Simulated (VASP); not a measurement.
# K2MgH4 (I4/mmm) in VASP: notebook

K2MgH4 is run at these levels: r2SCAN; tasks: relaxation of the atoms.

Program: VASP 6.6.1. These are calculated values, not measurements. Logs are shortened: lines on timing, memory, paths and dates and some standing lists are left out, and cuts for length are marked.

## 1. The cell of the first run

Symmetry: I4/mmm, No. 139, tetragonal system. The conventional cell has a = 3.984 Å, b = 3.984 Å, c = 13.444 Å, α = 90.00°, β = 90.00°, γ = 90.00°. Within 3.7 Å of K (site symmetry 4mm) lie 9 H at 2.78 to 2.82 Å and 4 Mg at 3.42 Å. Within 2.6 Å of Mg (site symmetry 4/mmm) lie 6 H at 1.99 Å. Within 2.6 Å of H (site symmetry 4mm) lie 1 Mg at 1.99 Å. Within 2.6 Å of H (site symmetry mmm) lie 2 Mg at 1.99 Å.

## 2. Relaxation of the atoms, r2SCAN

The input, POSCAR:

```
K2MgH4
1.0
   -1.9919346500      1.9919346500      6.7218525200
    1.9919346500     -1.9919346500      6.7218525200
    1.9919346500      1.9919346500     -6.7218525200
K Mg H
2 1 4
Direct
    0.3559419500      0.3559419500      0.0000000000
    0.6440580500      0.6440580500      0.0000000000
    0.0000000000      0.0000000000      0.0000000000
    0.1478741400      0.1478741400      0.0000000000
    0.8521258600      0.8521258600      0.0000000000
    0.5000000000      0.0000000000      0.5000000000
    0.0000000000      0.5000000000      0.5000000000
```

The input, INCAR.step1:

```
SYSTEM = K2MgH4
PREC = Accurate
ENCUT = 580
ISMEAR = -1
SIGMA = 0.02
LREAL = .False.
LASPH = .True.
NELM = 120
GGA = PE
ALGO = Normal
EDIFF = 1E-5
LWAVE = .True.
LCHARG = .False.
GGA_COMPAT = .False.
IBRION = 2
EDIFFG = -0.01
NELMIN = 4
NSW = 100
KPAR = 4
```

The input, INCAR.step2:

```
SYSTEM = K2MgH4
PREC = Accurate
ENCUT = 580
EDIFF = 1E-7
ISMEAR = -1
SIGMA = 0.02
LREAL = .False.
LASPH = .True.
NELM = 120
ALGO = Normal
ISIF = 2
LWAVE = .False.
LCHARG = .False.
METAGGA = R2SCAN
LMIXTAU = .True.
IBRION = 2
NSW = 50
EDIFFG = -0.01
ISTART = 1
GGA_COMPAT = .False.
NELMIN = 4
KPAR = 4
```

The input, KPOINTS:

```
regular mesh
0
Gamma
  8 8 8
  0 0 0
```

Potentials or basis: VASP PAW PBE potentials, release 64 (K_sv, Mg, H).

The run is started by

```console
$ cat potpaw_PBE.64/K_sv/POTCAR potpaw_PBE.64/Mg/POTCAR potpaw_PBE.64/H/POTCAR > POTCAR
$ cp INCAR.step1 INCAR
$ mpirun -np 4 vasp_std > vasp.out
$ cp INCAR.step2 INCAR
$ mpirun -np 4 vasp_std > vasp.out
```

OUTCAR:

```text
SYSTEM = K2MgH4
   PREC = Accurate
   ENCUT = 580
   EDIFF = 1E-7
   ISMEAR = -1
   LREAL = .False.
   LASPH = .True.
   NELM = 120
   ISIF = 2
   METAGGA = R2SCAN
   IBRION = 2
   NSW = 50
   EDIFFG = -0.01
   ISTART = 1
   NELMIN = 4

 ion  position               nearest neighbor table
   1  0.356  0.356  0.000-   3 3.42   3 3.42   3 3.42   3 3.42
   2  0.644  0.644  0.000-   3 3.42   3 3.42   3 3.42   3 3.42
   3  0.000  0.000  0.000-   4 1.99   5 1.99   6 1.99   7 1.99   7 1.99   6 1.99   2 3.42   1 3.42
                             2 3.42   1 3.42   2 3.42   1 3.42   2 3.42   1 3.42
   4  0.148  0.148  0.000-   3 1.99
   5  0.852  0.852  0.000-   3 1.99
   6  0.500  0.000  0.500-   3 1.99   3 1.99
   7  0.000  0.500  0.500-   3 1.99   3 1.99

  LATTYP: Found a body centered tetragonal cell.
 ALAT       =     3.9838693000
 C/A-ratio  =     3.3745346616

  Lattice vectors:

 A1 = (  -1.9919346500,   1.9919346500,   6.7218525200)
 A2 = (   1.9919346500,  -1.9919346500,   6.7218525200)
 A3 = (   1.9919346500,   1.9919346500,  -6.7218525200)

Analysis of symmetry for initial positions (statically):
=====================================================================
 Subroutine PRICEL returns:
 Original cell was already a primitive cell.

 Routine SETGRP: Setting up the symmetry group for a
 body centered tetragonal supercell.

 Subroutine GETGRP returns: Found 16 space group operations
 (whereof 16 operations were pure point group operations)
 out of a pool of 16 trial point group operations.

The static configuration has the point symmetry D_4h.

Analysis of symmetry for dynamics (positions and initial velocities):
=====================================================================
 Subroutine PRICEL returns:
 Original cell was already a primitive cell.

 Routine SETGRP: Setting up the symmetry group for a
 body centered tetragonal supercell.

 Subroutine GETGRP returns: Found 16 space group operations
 (whereof 16 operations were pure point group operations)
 out of a pool of 16 trial point group operations.

The dynamic configuration has the point symmetry D_4h.

 Subroutine INISYM returns: Found 16 space group operations
 (whereof 16 operations are pure point group operations),
 and found     1 'primitive' translations

----------------------------------------------------------------------------------------

                                     Primitive cell

  volume of cell :     106.6840

  direct lattice vectors                    reciprocal lattice vectors
    -1.991934650  1.991934650  6.721852520     0.000000000  0.251012251  0.074384256
     1.991934650 -1.991934650  6.721852520     0.251012251  0.000000000  0.074384256
     1.991934650  1.991934650 -6.721852520     0.251012251  0.251012251  0.000000000

  length of vectors
     7.288271990  7.288271990  7.288271990     0.261801772  0.261801772  0.354984929

  position of ions in fractional coordinates (direct lattice)
     0.355941950  0.355941950  0.000000000
     0.644058050  0.644058050  0.000000000
     0.000000000  0.000000000  0.000000000
     0.147874140  0.147874140  0.000000000
     0.852125860  0.852125860  0.000000000
     0.500000000  0.000000000  0.500000000
     0.000000000  0.500000000  0.500000000

  ion indices of the primitive-cell ions
   primitive index   ion index
                 1           1
                 2           2
                 3           3
                 4           4
                 5           5
                 6           6
                 7           7

----------------------------------------------------------------------------------------

 KPOINTS: regular mesh

Automatic generation of k-mesh.
 Grid dimensions read from file:
 generate k-points for:    8    8    8

 Generating k-lattice:

  Cartesian coordinates                     Fractional coordinates (reciprocal lattice)
     0.000000000  0.031376531  0.009298032     0.125000000  0.000000000  0.000000000
     0.031376531  0.000000000  0.009298032     0.000000000  0.125000000  0.000000000
     0.031376531  0.031376531  0.000000000     0.000000000  0.000000000  0.125000000

  Length of vectors
     0.032725221  0.032725221  0.044373116

  Shift w.r.t. Gamma in fractional coordinates (k-lattice)
     0.000000000  0.000000000  0.000000000

 Subroutine IBZKPT returns following result:
 ===========================================

 Found     59 irreducible k-points:

 Following reciprocal coordinates:
            Coordinates               Weight
  0.000000  0.000000  0.000000      1.000000
  0.125000  0.000000 -0.000000      8.000000
  0.250000  0.000000 -0.000000      8.000000
  0.375000  0.000000 -0.000000      8.000000
  0.500000  0.000000 -0.000000      4.000000
  0.125000  0.125000 -0.000000      8.000000
[... 16 lines left out ...]
  0.250000  0.125000  0.125000     16.000000
  0.375000  0.125000  0.125000      8.000000
 [... further k-points ...]
   k-points           NKPTS =     59   k-points in BZ     NKDIM =     59   number of bands    NBANDS=     16
   number of dos      NEDOS =    301   number of ions     NIONS =      7
   total plane-waves  NPLWV = 216000
   dimension x,y,z NGX =    60 NGY =   60 NGZ =   60
   dimension x,y,z NGXF=   120 NGYF=  120 NGZF=  120
   ions per type =               2   1   4
   NGX,Y,Z   is equivalent  to a cutoff of  13.69, 13.69, 13.69 a.u.
   NGXF,Y,Z  is equivalent  to a cutoff of  27.37, 27.37, 27.37 a.u.
 SYSTEM =  K2MgH4
   PREC   = accura    normal or accurate (medium, high low for compatibility)
   ISTART =      1    job   : 0-new  1-cont  2-samecut
   ICHARG =      0    charge: 1-file 2-atom 10-const
   ISPIN  =      1    spin polarized calculation?
   LNONCOLLINEAR =      F non collinear calculations
   LSORBIT =      F    spin-orbit coupling
   LASPH  =      T    aspherical Exc in radial PAW
   ENCUT  =  580.0 eV  42.63 Ry    6.53 a.u.  14.31 14.31 14.31*2*pi/ulx,y,z
   NELM   =    120;   NELMIN=  4; NELMDL=  0     # of ELM steps
   EDIFF  = 0.1E-06   stopping-criterion for ELM
   LREAL  =      F    real-space projection
   EDIFFG = -.1E-01   stopping-criterion for IOM
   NSW    =     50    number of steps for IOM
   IBRION =      2    ionic relax: 0-MD 1-quasi-New 2-CG
   NFREE  =      1    steps in history (QN), initial steepest desc. (CG)
   ISIF   =      2    stress and relaxation
   ISYM   =      2    0-nonsym 1-usesym 2-fastsym
   POTIM  = 0.5000    time-step for ionic-motion
   TEBEG  =    0.0;   TEEND  =   0.0 temperature during run
   PSTRESS=    0.0 pullay stress
   NELECT =      24.0000    total number of electrons
   NUPDOWN=      -1.0000    fix difference up-down
   EMIN   =  10.00;   EMAX   =-10.00  energy-range for DOS
   EFERMI =   0.00;   METHOD = LEGACY
   ISMEAR =    -1;   SIGMA  =   0.02  broadening in eV -4-tet -1-fermi 0-gaus
   EFERMI_NEDOS =   21; number of points for ismear=-14 and -15
   IALGO  =     38    algorithm
   IMIX   =      4    mixing-type and parameters
     AMIX     =   0.40;   BMIX     =  1.00
     AMIX_MAG =   1.60;   BMIX_MAG =  1.00
  volume/ion in A,a.u.               =      15.24       102.85
  Fermi-wavevector in a.u.,A,eV,Ry     =   0.995663  1.881530 13.488054  0.991344
  Thomas-Fermi vector in A             =   2.127698
   LORBIT       =      0    0 simple, 1 ext, 2 COOP (PROOUT), +10 PAW based schemes
   METAGGA = R2SCAN    functional components
   LHFCALC =     F    Hartree Fock is set to
   AEXX    =    0.0000 exact exchange contribution
   IVDW    =     0    specifies the selected vdW correction
   LEPSILON=     F    determine dielectric tensor
   LRPA    =     F    only Hartree local field effects (RPA)
 conjugate gradient relaxation of ions
 non-spin polarized calculation
  energy-cutoff  :      580.00
  volume of cell :      106.68
 maximum number of plane-waves:      3411
 NGX is ok and might be reduce to    60
   NGX = 29   NGY = 29   NGZ = 29

--------------------------------------- Ionic step        1  -------------------------------------------

 number of electron      24.0000001 magnetization

 Free energy of the ion-electron system (eV)
  ---------------------------------------------------
  ext. energy  EPLUGINS =         0.00000000
  ---------------------------------------------------
  free energy    TOTEN  =       -32.46044890 eV

  energy without entropy =      -32.46044890  energy(sigma->0) =      -32.46044890

------------------------ aborting loop because EDIFF is reached ----------------------------------------

  FORCE on cell =-STRESS in cart. coord.  units (eV):
  Direction    XX          YY          ZZ          XY          YZ          ZX
  --------------------------------------------------------------------------------------
  -------------------------------------------------------------------------------------
  Total        0.3330167      0.3330167      0.3463297      0.0000000      0.0000000      0.0000000
  in kB        5.0012367      5.0012367      5.2011708      0.0000000      0.0000000      0.0000000
  external PRESSURE =       5.0678814 kB  Pullay stress =       0.0000000 kB
[... 67 lines left out ...]
  energy  without entropy=      -32.4605402643  energy(sigma->0) =      -32.46054026

--------------------------------------- Ionic step        3  -------------------------------------------

 number of electron      24.0000001 magnetization

 Free energy of the ion-electron system (eV)
  ---------------------------------------------------
  ext. energy  EPLUGINS =         0.00000000
  ---------------------------------------------------
  free energy    TOTEN  =       -32.46071936 eV

  energy without entropy =      -32.46071936  energy(sigma->0) =      -32.46071936

 E-fermi :  -0.5847     XC(G=0):  -8.3290

 val. band max:       -1.0404461903   @ k =   0.0000   0.0000   0.0000
 cond. band min:       3.0720548191   @ k =  -0.2500   0.2500   0.0000
 fundamental gap:      4.1125010094
 Fermi energy:        -0.5847324997

 k-point     1 :       0.0000    0.0000    0.0000
  band No.  band energies     occupation
      1     -31.1743      2.00000
      2     -31.1432      2.00000
      3     -14.1091      2.00000
      4     -13.8463      2.00000
      5     -13.8463      2.00000
      6     -13.8078      2.00000
[... 8 lines left out ...]
     15       5.5200      0.00000
     16       5.5200      0.00000
[... 420 lines left out ...]
  band No.  band energies     occupation
      1     -31.1447      2.00000
      2     -31.1368      2.00000
      3     -14.0543      2.00000
      4     -14.0437      2.00000
      5     -13.9507      2.00000
      6     -13.8885      2.00000
[... 8 lines left out ...]
     15       5.1098      0.00000
     16       5.4043      0.00000

 [... further k-points ...]

------------------------ aborting loop because EDIFF is reached ----------------------------------------

  FORCE on cell =-STRESS in cart. coord.  units (eV):
  Direction    XX          YY          ZZ          XY          YZ          ZX
  --------------------------------------------------------------------------------------
  -------------------------------------------------------------------------------------
  Total        0.3173239      0.3173239      0.3065367      0.0000000      0.0000000      0.0000000
  in kB        4.7655625      4.7655625      4.6035618      0.0000000      0.0000000      0.0000000
  external PRESSURE =       4.7115623 kB  Pullay stress =       0.0000000 kB
[... 22 lines left out ...]
  FREE ENERGIE OF THE ION-ELECTRON SYSTEM (eV)
  ---------------------------------------------------
  free  energy   TOTEN  =       -32.4607193628 eV

  energy  without entropy=      -32.4607193628  energy(sigma->0) =      -32.46071936

 reached required accuracy - stopping structural energy minimisation
```

It took 27 min on 4 MPI ranks of Intel Xeon Platinum 8259CL at 2.50GHz (Skylake/Cascade Lake), shared host; peak memory 0.69 GiB.

Results:

- Free energy: -32.4607 eV
- Energy gained by relaxing: 0.0 meV/atom
- Ionic steps: 3
- Pressure after relaxing: 0.5 GPa
- Largest force after relaxing: 0.010 eV/Å
- Band gap on the k mesh: 4.11 eV (least direct gap 4.41 eV)

Forces in eV/Å, atoms in the order of the input:
```
K    0.000  0.000 -0.010
K    0.000  0.000  0.010
Mg   0.000  0.000  0.000
H    0.000  0.000  0.007
H    0.000  0.000 -0.007
H    0.000  0.000  0.000
H    0.000  0.000  0.000
```

Step by step:
```tsv
step	energy change (eV)	largest force (eV/Å)	pressure (GPa)
1	0.0000	0.0261	0.51
2	-0.0001	0.0215	0.50
3	-0.0003	0.0095	0.47
```

Final structure:
```cif
data_structure
_symmetry_space_group_name_H-M 'P 1'
_symmetry_Int_Tables_number 1
_cell_length_a 7.2883
_cell_length_b 7.2883
_cell_length_c 7.2883
_cell_angle_alpha 148.278
_cell_angle_beta 148.278
_cell_angle_gamma 45.476
_cell_volume 106.68
loop_
_atom_site_label
_atom_site_type_symbol
_atom_site_fract_x
_atom_site_fract_y
_atom_site_fract_z
_atom_site_occupancy
K1 K 0.35557 0.35557 0.00000 1
K2 K 0.64443 0.64443 0.00000 1
Mg1 Mg 0.00000 0.00000 0.00000 1
H1 H 0.14815 0.14815 0.00000 1
H2 H 0.85185 0.85185 0.00000 1
H3 H 0.50000 0.00000 0.50000 1
H4 H 0.00000 0.50000 0.50000 1
```

Caveat: the PAW data sets were made with another functional, which shifts forces and pressure a little. A k mesh can miss the band edges.

## 3. Relaxation of the atoms, r2SCAN

This run uses another cell than the first one, of 16.17 Å³/atom.

POSCAR, as its differences from that of step 2:

```diff
@@ -2,5 +2,5 @@
 1.0
-   -1.9919346500      1.9919346500      6.7218525200
-    1.9919346500     -1.9919346500      6.7218525200
-    1.9919346500      1.9919346500     -6.7218525200
+   -2.0317838700      2.0317838700      6.8563250800
+    2.0317838700     -2.0317838700      6.8563250800
+    2.0317838700      2.0317838700     -6.8563250800
 K Mg H
```

The input, INCAR.step1:

```
PREC     = Accurate       # precision mode
ENCUT    = 580            # plane-wave cutoff, eV
ISMEAR   = -1             # smearing method
SIGMA    = 0.02           # smearing width, eV
LREAL    = F              # projectors in reciprocal space
LASPH    = T              # aspherical terms in the spheres
NELM     = 120            # most SCF steps
GGA      = PE             # functional
ALGO     = Normal         # electronic algorithm
EDIFF    = 1E-5           # SCF threshold, eV
LWAVE    = T              # write WAVECAR
LCHARG   = F              # write CHGCAR
GGA_COMPAT= F            
IBRION   = 2              # ionic algorithm
EDIFFG   = -0.01          # ionic threshold
NELMIN   = 4            
NSW      = 100            # ionic steps
KPAR     = 4
```

The input, INCAR.step2:

```
PREC     = Accurate       # precision mode
ENCUT    = 580            # plane-wave cutoff, eV
EDIFF    = 1E-7           # SCF threshold, eV
ISMEAR   = -1             # smearing method
SIGMA    = 0.02           # smearing width, eV
LREAL    = F              # projectors in reciprocal space
LASPH    = T              # aspherical terms in the spheres
NELM     = 120            # most SCF steps
ALGO     = Normal         # electronic algorithm
ISIF     = 2              # what is computed and relaxed
LWAVE    = F              # write WAVECAR
LCHARG   = F              # write CHGCAR
METAGGA  = R2SCAN         # meta-GGA
LMIXTAU  = T            
IBRION   = 2              # ionic algorithm
NSW      = 50             # ionic steps
EDIFFG   = -0.01          # ionic threshold
ISTART   = 1            
GGA_COMPAT= F            
NELMIN   = 4            
KPAR     = 4
```

The input, KPOINTS:

```
regular mesh
0
Gamma
  8 8 8
```

Potentials or basis: VASP PAW PBE potentials, release 64 (K_sv, Mg, H).

The run is started by

```console
$ cat potpaw_PBE.64/K_sv/POTCAR potpaw_PBE.64/Mg/POTCAR potpaw_PBE.64/H/POTCAR > POTCAR
$ cp INCAR.step1 INCAR
$ mpirun -np 4 vasp_std > vasp.out
$ cp INCAR.step2 INCAR
$ mpirun -np 4 vasp_std > vasp.out
```

It took 15 min on 4 MPI ranks of Intel Xeon 6975P-C (Granite Rapids), shared host; peak memory 0.71 GiB.

The run converged. Its results:

- Free energy: -32.4507 eV
- Energy gained by relaxing: 0.3 meV/atom
- Ionic steps: 6
- Pressure after relaxing: -0.9 GPa
- Largest force after relaxing: 0.007 eV/Å
- Band gap on the k mesh: 3.97 eV (least direct gap 4.33 eV)

Forces on the atoms (eV/Å):
```
K    0.000  0.000  0.007
K    0.000  0.000 -0.007
Mg   0.000  0.000  0.000
H    0.000  0.000  0.004
H    0.000  0.000 -0.004
H    0.000  0.000  0.000
H    0.000  0.000  0.000
```

Stress tensor (GPa, compression positive):
```
-1.01  0.00  0.00
 0.00 -1.01  0.00
 0.00  0.00 -0.83
```

Step by step:
```tsv
step	energy change (eV)	largest force (eV/Å)	pressure (GPa)
1	0.0000	0.0674	-1.10
2	-0.0006	0.0573	-1.08
3	-0.0018	0.0267	-1.02
4	-0.0020	0.0374	-0.89
5	-0.0023	0.0126	-0.95
6	-0.0024	0.0069	-0.95
```

Final structure:
```xyz
7
Lattice="-2.0318 2.0318 6.8563 2.0318 -2.0318 6.8563 2.0318 2.0318 -6.8563" Properties=species:S:1:pos:R:3 pbc="T T T"
K     0.0000    0.0000    4.8981
K     0.0000    0.0000    8.8146
Mg    0.0000    0.0000    0.0000
H     2.0318    2.0318   -4.8516
H     0.0000    0.0000   11.7079
H     0.0000    2.0318    0.0000
H     2.0318    0.0000    0.0000
```

Levels at points of the mesh, in eV from the valence-band top:
| k point | band 8 | band 9 | band 10 | band 11 | band 12 | band 13 | band 14 | band 15 | band 16 |
| --- | --- | --- | --- | --- | --- | --- | --- | --- | --- |
| (0.00, 0.00, 0.00) | -12.88 | -4.55 | -1.52 | -0.60 | 0.00 | 5.60 | 6.23 | 6.38 | 6.38 |
| (0.50, 0.00, 0.00) | -12.87 | -3.02 | -2.05 | -1.01 | -0.06 | 4.40 | 5.08 | 6.70 | 6.89 |
| (0.50, 0.50, 0.00) | -12.91 | -1.71 | -1.71 | -1.68 | -1.13 | 4.80 | 5.53 | 5.57 | 5.62 |
| (0.50, 0.50, 0.50) | -12.86 | -4.35 | -2.13 | -0.23 | -0.01 | 5.57 | 6.40 | 6.40 | 7.14 |

Caveat: the PAW data sets were made with another functional, which shifts forces and pressure a little. r2SCAN opens gaps a little over a GGA but as a rule still falls short of measured ones.

(Continued in part 2 of 2.)
